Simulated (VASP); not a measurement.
# CaIr2 (Fd-3m) in VASP: notebook, part 2 of 2

VASP 6.6.1. The steps go on from the part before.

## Step 3: Single point, PBEsol

INCAR reads:

```
  ALGO = Normal
  EDIFF = 1E-6
  ENCUT = 520
  GGA = PS
  ISIF = 2
  ISMEAR = 0
  LASPH = True
  LCHARG = False
  LREAL = False
  LWAVE = False
  NBANDS = 37
  NELM = 80
  PREC = Accurate
  SIGMA = 0.1
```

KPOINTS reads:

```
k-points
0
Gamma
  5 5 5
```

POSCAR reads:

```
CaIr2
1.0
    0.0000000000      3.7711580000      3.7711580000
    3.7711580000      0.0000000000      3.7711580000
    3.7711580000      3.7711580000      0.0000000000
Ca Ir
2 4
Direct
    0.2500000000      0.2500000000      0.2500000000
    0.0000000000      0.0000000000      0.0000000000
    0.6250000000      0.6250000000      0.6250000000
    0.1250000000      0.6250000000      0.6250000000
    0.6250000000      0.1250000000      0.6250000000
    0.6223482946      0.6276517054      0.1223482946
```

Potentials or basis: VASP PAW PBE potentials, release 64 (Ca_sv, Ir).

Command:

```
cat potpaw_PBE.64/Ca_sv/POTCAR potpaw_PBE.64/Ir/POTCAR > POTCAR
mpirun -np 1 vasp_std > vasp.out
```

OUTCAR:

```text
EDIFF = 1E-6
   ENCUT = 520
   GGA = PS
   ISIF = 2
   ISMEAR = 0
   LASPH = True
   LREAL = False
   NELM = 80
   PREC = Accurate

 ion  position               nearest neighbor table
   1  0.250  0.250  0.250-   6 3.12   6 3.12   4 3.13   3 3.13   4 3.13   5 3.13   3 3.13   4 3.13
                             5 3.13   3 3.13   5 3.13   6 3.14
   2  0.000  0.000  0.000-   6 3.11   5 3.13   3 3.13   3 3.13   4 3.13   3 3.13   4 3.13   5 3.13
                             4 3.13   5 3.13   6 3.13   6 3.13
   3  0.625  0.625  0.625-   6 2.65   5 2.67   4 2.67   5 2.67   4 2.67   6 2.68   2 3.13   1 3.13
                             2 3.13   1 3.13   2 3.13   1 3.13
   4  0.125  0.625  0.625-   3 2.67   5 2.67   3 2.67   5 2.67   6 2.67   6 2.67   1 3.13   2 3.13
                             1 3.13   2 3.13   1 3.13   2 3.13
   5  0.625  0.125  0.625-   6 2.65   3 2.67   3 2.67   4 2.67   4 2.67   6 2.68   1 3.13   2 3.13
                             1 3.13   2 3.13   2 3.13   1 3.13
   6  0.622  0.628  0.122-   3 2.65   5 2.65   4 2.67   4 2.67   3 2.68   5 2.68   2 3.11   1 3.12
                             1 3.12   2 3.13   2 3.13   1 3.14

  LATTYP: Found a face centered cubic cell.
 ALAT       =     7.5423160000

  Lattice vectors:

 A1 = (   0.0000000000,   3.7711580000,   3.7711580000)
 A2 = (   3.7711580000,   0.0000000000,   3.7711580000)
 A3 = (   3.7711580000,   3.7711580000,   0.0000000000)

Analysis of symmetry for initial positions (statically):
=====================================================================
 Subroutine PRICEL returns:
 Original cell was already a primitive cell.

 Routine SETGRP: Setting up the symmetry group for a
 face centered cubic supercell.

 Subroutine GETGRP returns: Found  2 space group operations
 (whereof  2 operations were pure point group operations)
 out of a pool of 48 trial point group operations.

The static configuration has the point symmetry C_1h.

Analysis of symmetry for dynamics (positions and initial velocities):
[... 136 lines left out ...]
   IALGO  =     38    algorithm
   IMIX   =      4    mixing-type and parameters
     AMIX     =   0.40;   BMIX     =  1.00
     AMIX_MAG =   1.60;   BMIX_MAG =  1.00
  volume/ion in A,a.u.               =      17.88       120.64
  Fermi-wavevector in a.u.,A,eV,Ry     =   1.318215  2.491064 23.642704  1.737690
  Thomas-Fermi vector in A             =   2.448200
   LORBIT       =      0    0 simple, 1 ext, 2 COOP (PROOUT), +10 PAW based schemes
   GGA     = PS    functional components
   LHFCALC =     F    Hartree Fock is set to
   AEXX    =    0.0000 exact exchange contribution
   IVDW    =     0    specifies the selected vdW correction
   LEPSILON=     F    determine dielectric tensor
   LRPA    =     F    only Hartree local field effects (RPA)
 non-spin polarized calculation
 Gauss-broadening in eV      SIGMA  =   0.10
  energy-cutoff  :      520.00
  volume of cell :      107.26
 maximum number of plane-waves:      2900
   NGX = 19   NGY = 19   NGZ = 19

 number of electron      56.0000003 magnetization

 Free energy of the ion-electron system (eV)
  ---------------------------------------------------
  ext. energy  EPLUGINS =         0.00000000
  ---------------------------------------------------
  free energy    TOTEN  =       -46.03855860 eV

  energy without entropy =      -46.00394294  energy(sigma->0) =      -46.02125077

 E-fermi :   6.3007     XC(G=0): -12.0648

 val. band max:        6.2247425350   @ k =  -0.4000   0.2000  -0.4000
 cond. band min:       6.3192118300   @ k =   0.0000   0.4000   0.0000
 fundamental gap:      0.0944692950
 Fermi energy:         6.3006736855

 k-point     1 :       0.0000    0.0000    0.0000
  band No.  band energies     occupation
      1     -33.1969      2.00000
      2     -33.1006      2.00000
      3     -14.4619      2.00000
      4     -14.4618      2.00000
      5     -14.4618      2.00000
      6     -14.2227      2.00000
[... 949 lines left out ...]
     36      10.0155      0.00000
     37      10.1102      0.00000

 [... further k-points ...]
[... 5 lines left out ...]
  --------------------------------------------------------------------------------------
  -------------------------------------------------------------------------------------
  Total       -2.3899025     -2.3821789     -2.3899025      0.0038090     -0.0038090      0.0017004
  in kB      -35.6973998    -35.5820339    -35.6973998      0.0568938     -0.0568941      0.0253983
  external PRESSURE =     -35.6589445 kB  Pullay stress =       0.0000000 kB

 VOLUME and BASIS-vectors are now :
 -----------------------------------------------------------------------------
  energy-cutoff  :      520.00
  volume of cell :      107.26
      direct lattice vectors                 reciprocal lattice vectors
     0.000000000  3.771158000  3.771158000    -0.132585270  0.132585270  0.132585270
     3.771158000  0.000000000  3.771158000     0.132585270 -0.132585270  0.132585270
     3.771158000  3.771158000  0.000000000     0.132585270  0.132585270 -0.132585270

 POSITION                                       TOTAL-FORCE (eV/Angst)
 -----------------------------------------------------------------------------------
      1.88558      1.88558      1.88558         0.012192     -0.020161     -0.012192
      0.00000      0.00000      0.00000         0.012137     -0.021829     -0.012137
      4.71395      4.71395      4.71395        -0.066231     -0.053595     -0.049486
      4.71395      2.82837      2.82837        -0.049484      0.025453      0.049484
      2.82837      4.71395      2.82837         0.049486     -0.053595      0.066231
      2.82837      2.80837      4.71395         0.041901      0.123727     -0.041901
 -----------------------------------------------------------------------------------
    total drift:                                0.000003      0.000001     -0.000003

  FREE ENERGIE OF THE ION-ELECTRON SYSTEM (eV)
  ---------------------------------------------------
  free  energy   TOTEN  =       -46.0385585973 eV

  energy  without entropy=      -46.0039429447  energy(sigma->0) =      -46.02125077
```

Wall time 81 s (1 thread of Intel Xeon 6975P-C (Granite Rapids), shared host); peak memory 0.32 GiB.

Results:

| Property | Result |
| --- | --- |
| Free energy | -46.0386 eV |
| Pressure | -3.6 GPa |
| Largest force | 0.137 eV/Å |
| Band gap on the k mesh | none (metal or under the smearing width) |

Forces on the atoms (eV/Å):
```
Ca   0.012 -0.020 -0.012
Ca   0.012 -0.022 -0.012
Ir  -0.066 -0.054 -0.049
Ir  -0.049  0.025  0.049
Ir   0.049 -0.054  0.066
Ir   0.042  0.124 -0.042
```

Levels at points of the mesh, in eV from the Fermi level:
| k point | band 26 | band 27 | band 28 | band 29 | band 30 | band 31 |
| --- | --- | --- | --- | --- | --- | --- |
| (0.00, 0.00, 0.00) | -0.16 | 1.02 | 1.02 | 1.02 | 1.15 | 1.15 |

Caveat: the PAW data sets were made with another functional, which shifts forces and pressure a little. The run has no spin-orbit coupling, so splittings on Ir are missing.
